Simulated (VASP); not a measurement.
# ZrZn (Pm-3m) in VASP: relaxation of cell and atoms with r2SCAN

Aim: the relaxation of cell and atoms of ZrZn with r2SCAN.

Everything below comes from runs of VASP 6.6.1. Logs are shortened: lines on timing, memory, paths and dates and some standing lists are left out, and cuts for length are marked.

### 1 The cell of the first run

Symmetry: Pm-3m, No. 221, cubic system. Conventional cell: a = 3.336 Å, b = 3.336 Å, c = 3.336 Å, α = 90.00°, β = 90.00°, γ = 90.00°. Zr (site symmetry m-3m) has 8 Zn at 2.89 Å as nearest neighbours. Zn (site symmetry m-3m) is surrounded by 8 Zr at 2.89 Å.

### 2 Relaxation of cell and atoms, r2SCAN

Input file POSCAR:

```
ZrZn
1.0
    3.3360000000      0.0000000000      0.0000000000
    0.0000000000      3.3360000000      0.0000000000
    0.0000000000      0.0000000000      3.3360000000
Zr Zn
1 1
Direct
    0.5000000000      0.5000000000      0.5000000000
    0.0000000000      0.0000000000      0.0000000000
```

Input file INCAR.step1:

```
SYSTEM = ZrZn
PREC = Accurate
ENCUT = 600
ISMEAR = -1
SIGMA = 0.05
LREAL = .FALSE.
LASPH = .TRUE.
NELM = 100
GGA = PE
ALGO = Normal
EDIFF = 1E-4
LWAVE = .TRUE.
LCHARG = .FALSE.
```

Input file INCAR.step2:

```
SYSTEM = ZrZn
PREC = Accurate
ENCUT = 600
EDIFF = 1E-6
ISMEAR = -1
SIGMA = 0.05
LREAL = .FALSE.
LASPH = .TRUE.
NELM = 100
ALGO = Normal
ISIF = 3
LWAVE = .FALSE.
LCHARG = .FALSE.
METAGGA = R2SCAN
LMIXTAU = .TRUE.
IBRION = 2
NSW = 100
EDIFFG = -0.005
ISTART = 1
```

Input file KPOINTS:

```
Automatic mesh
0
G
  10 10 10
  0 0 0
```

Potentials or basis: VASP PAW PBE potentials, release 64 (Zr_sv, Zn).

The run is started by

```sh
$ cat potpaw_PBE.64/Zr_sv/POTCAR potpaw_PBE.64/Zn/POTCAR > POTCAR
$ cp INCAR.step1 INCAR
$ mpirun -np 1 vasp_std > vasp.out
$ cp INCAR.step2 INCAR
$ mpirun -np 1 vasp_std > vasp.out
```

OUTCAR:

```text
SYSTEM = ZrZn
   PREC = Accurate
   ENCUT = 600
   EDIFF = 1E-6
   ISMEAR = -1
   LREAL = .FALSE.
   LASPH = .TRUE.
   NELM = 100
   ISIF = 3
   METAGGA = R2SCAN
   IBRION = 2
   NSW = 100
   EDIFFG = -0.005
   ISTART = 1

 ion  position               nearest neighbor table
   1  0.500  0.500  0.500-   2 2.89   2 2.89   2 2.89   2 2.89   2 2.89   2 2.89   2 2.89   2 2.89

   2  0.000  0.000  0.000-   1 2.89   1 2.89   1 2.89   1 2.89   1 2.89   1 2.89   1 2.89   1 2.89

  LATTYP: Found a simple cubic cell.
 ALAT       =     3.3360000000

  Lattice vectors:

 A1 = (   3.3360000000,   0.0000000000,   0.0000000000)
 A2 = (   0.0000000000,   3.3360000000,   0.0000000000)
 A3 = (   0.0000000000,   0.0000000000,   3.3360000000)

Analysis of symmetry for initial positions (statically):
=====================================================================
 Subroutine PRICEL returns:
 Original cell was already a primitive cell.

 Routine SETGRP: Setting up the symmetry group for a
 simple cubic supercell.

 Subroutine GETGRP returns: Found 48 space group operations
 (whereof 48 operations were pure point group operations)
 out of a pool of 48 trial point group operations.

The static configuration has the point symmetry O_h .

Analysis of symmetry for dynamics (positions and initial velocities):
=====================================================================
 Subroutine PRICEL returns:
 Original cell was already a primitive cell.

 Routine SETGRP: Setting up the symmetry group for a
 simple cubic supercell.

 Subroutine GETGRP returns: Found 48 space group operations
 (whereof 48 operations were pure point group operations)
 out of a pool of 48 trial point group operations.

The dynamic configuration has the point symmetry O_h .

 Subroutine INISYM returns: Found 48 space group operations
 (whereof 48 operations are pure point group operations),
 and found     1 'primitive' translations

----------------------------------------------------------------------------------------

                                     Primitive cell

  volume of cell :      37.1260

  direct lattice vectors                    reciprocal lattice vectors
     3.336000000  0.000000000  0.000000000     0.299760192  0.000000000  0.000000000
     0.000000000  3.336000000  0.000000000     0.000000000  0.299760192  0.000000000
     0.000000000  0.000000000  3.336000000     0.000000000  0.000000000  0.299760192
[... 96 lines left out ...]
   NUPDOWN=      -1.0000    fix difference up-down
   EMIN   =  10.00;   EMAX   =-10.00  energy-range for DOS
   EFERMI =   0.00;   METHOD = LEGACY
   ISMEAR =    -1;   SIGMA  =   0.05  broadening in eV -4-tet -1-fermi 0-gaus
   EFERMI_NEDOS =   21; number of points for ismear=-14 and -15
   IALGO  =     38    algorithm
   IMIX   =      4    mixing-type and parameters
     AMIX     =   0.40;   BMIX     =  1.00
     AMIX_MAG =   1.60;   BMIX_MAG =  1.00
  volume/ion in A,a.u.               =      18.56       125.27
  Fermi-wavevector in a.u.,A,eV,Ry     =   1.415530  2.674965 27.262352  2.003726
  Thomas-Fermi vector in A             =   2.536959
   LORBIT       =      0    0 simple, 1 ext, 2 COOP (PROOUT), +10 PAW based schemes
   METAGGA = R2SCAN    functional components
   LHFCALC =     F    Hartree Fock is set to
   AEXX    =    0.0000 exact exchange contribution
   IVDW    =     0    specifies the selected vdW correction
   LEPSILON=     F    determine dielectric tensor
   LRPA    =     F    only Hartree local field effects (RPA)
 conjugate gradient relaxation of ions
 non-spin polarized calculation
  energy-cutoff  :      600.00
  volume of cell :       37.13
 maximum number of plane-waves:      1261
 NGX is ok and might be reduce to    28
   NGX = 13   NGY = 13   NGZ = 13

--------------------------------------- Ionic step        1  -------------------------------------------

 number of electron      23.9999991 magnetization

 Free energy of the ion-electron system (eV)
  ---------------------------------------------------
  ext. energy  EPLUGINS =         0.00000000
  ---------------------------------------------------
  free energy    TOTEN  =       -32.30479162 eV

  energy without entropy =      -32.30004267  energy(sigma->0) =      -32.30241714

------------------------ aborting loop because EDIFF is reached ----------------------------------------

  FORCE on cell =-STRESS in cart. coord.  units (eV):
  Direction    XX          YY          ZZ          XY          YZ          ZX
  --------------------------------------------------------------------------------------
  -------------------------------------------------------------------------------------
  Total       -0.2802134     -0.2802134     -0.2802134      0.0000000      0.0000000     -0.0000000
  in kB      -12.0926471    -12.0926471    -12.0926471      0.0000000      0.0000000     -0.0000000
  external PRESSURE =     -12.0926471 kB  Pullay stress =       0.0000000 kB
[... 95 lines left out ...]
--------------------------------------- Ionic step        4  -------------------------------------------

 number of electron      23.9999998 magnetization

 Free energy of the ion-electron system (eV)
  ---------------------------------------------------
  ext. energy  EPLUGINS =         0.00000000
  ---------------------------------------------------
  free energy    TOTEN  =       -32.30639218 eV

  energy without entropy =      -32.30170575  energy(sigma->0) =      -32.30404897

 E-fermi :   6.8568     XC(G=0): -12.5120

 val. band max:        6.8220830037   @ k =   0.5000   0.2000   0.1000
 cond. band min:       6.8599248753   @ k =   0.5000   0.3000   0.0000
 fundamental gap:      0.0378418716
 Fermi energy:         6.8568406889

 k-point     1 :       0.0000    0.0000    0.0000
  band No.  band energies     occupation
      1     -43.7499      2.00000
      2     -20.9021      2.00000
      3     -20.9021      2.00000
      4     -20.9021      2.00000
      5      -1.5000      2.00000
      6      -0.7925      2.00000
[... 433 lines left out ...]
      3     -20.9166      2.00000
      4     -20.9129      2.00000
      5      -0.6574      2.00000
      6      -0.5802      2.00000
[... 8 lines left out ...]
     15      10.1344      0.00000
     16      11.7567      0.00000

 [... further k-points ...]

------------------------ aborting loop because EDIFF is reached ----------------------------------------

  FORCE on cell =-STRESS in cart. coord.  units (eV):
  Direction    XX          YY          ZZ          XY          YZ          ZX
  --------------------------------------------------------------------------------------
  -------------------------------------------------------------------------------------
  Total        0.0001870      0.0001870      0.0001870      0.0000000      0.0000000     -0.0000000
  in kB        0.0081554      0.0081554      0.0081554      0.0000000      0.0000000     -0.0000000
  external PRESSURE =       0.0081554 kB  Pullay stress =       0.0000000 kB
[... 17 lines left out ...]
  FREE ENERGIE OF THE ION-ELECTRON SYSTEM (eV)
  ---------------------------------------------------
  free  energy   TOTEN  =       -32.3063921772 eV

  energy  without entropy=      -32.3017057546  energy(sigma->0) =      -32.30404897

 reached required accuracy - stopping structural energy minimisation
```

OUTCAR.step1:

```text
SYSTEM = ZrZn
   PREC = Accurate
   ENCUT = 600
   ISMEAR = -1
   LREAL = .FALSE.
   LASPH = .TRUE.
[... 679 lines left out ...]
      1.66800      1.66800      1.66800         0.000000      0.000000      0.000000
      0.00000      0.00000      0.00000         0.000000      0.000000      0.000000
 -----------------------------------------------------------------------------------
    total drift:                               -0.000000      0.000000      0.000000

  FREE ENERGIE OF THE ION-ELECTRON SYSTEM (eV)
  ---------------------------------------------------
  free  energy   TOTEN  =       -10.1996154601 eV

  energy  without entropy=      -10.1951892898  energy(sigma->0) =      -10.19740237
```

It took 3.1 min on 1 thread of Intel Xeon 6975P-C (Granite Rapids), shared host; peak memory 0.2 GiB.

Results:

```
Free energy                            : -32.3064 eV
Relaxed volume                         : 18.37 Å³/atom
Relaxed cell                           : a = 3.324 Å, b = 3.324 Å, c = 3.324 Å, α = 90.00°, β = 90.00°, γ = 90.00°
Space group after relaxing (to 0.05 Å) : Pm-3m (No. 221)
Energy gained by relaxing              : 0.8 meV/atom
Ionic steps                            : 4
Pressure after relaxing                : 0.0 GPa
Band gap on the k mesh                 : none (metal or under the smearing width)
```

Step by step:
```tsv
step	energy change (eV)	largest force (eV/Å)	pressure (GPa)	volume (Å³)
1	0.0000	0.0000	-1.21	37.13
2	-0.0004	0.0000	1.16	36.38
3	-0.0016	0.0000	0.09	36.71
4	-0.0016	0.0000	0.00	36.74
```

Final structure:
```
Zr Zn
1.0
     3.32436    0.00000    0.00000
     0.00000    3.32436    0.00000
     0.00000    0.00000    3.32436
Zr Zn
1 1
Direct
  0.50000 0.50000 0.50000
  0.00000 0.00000 0.00000
```

Caveat: the PAW data sets were made with another functional, which shifts forces and pressure a little.
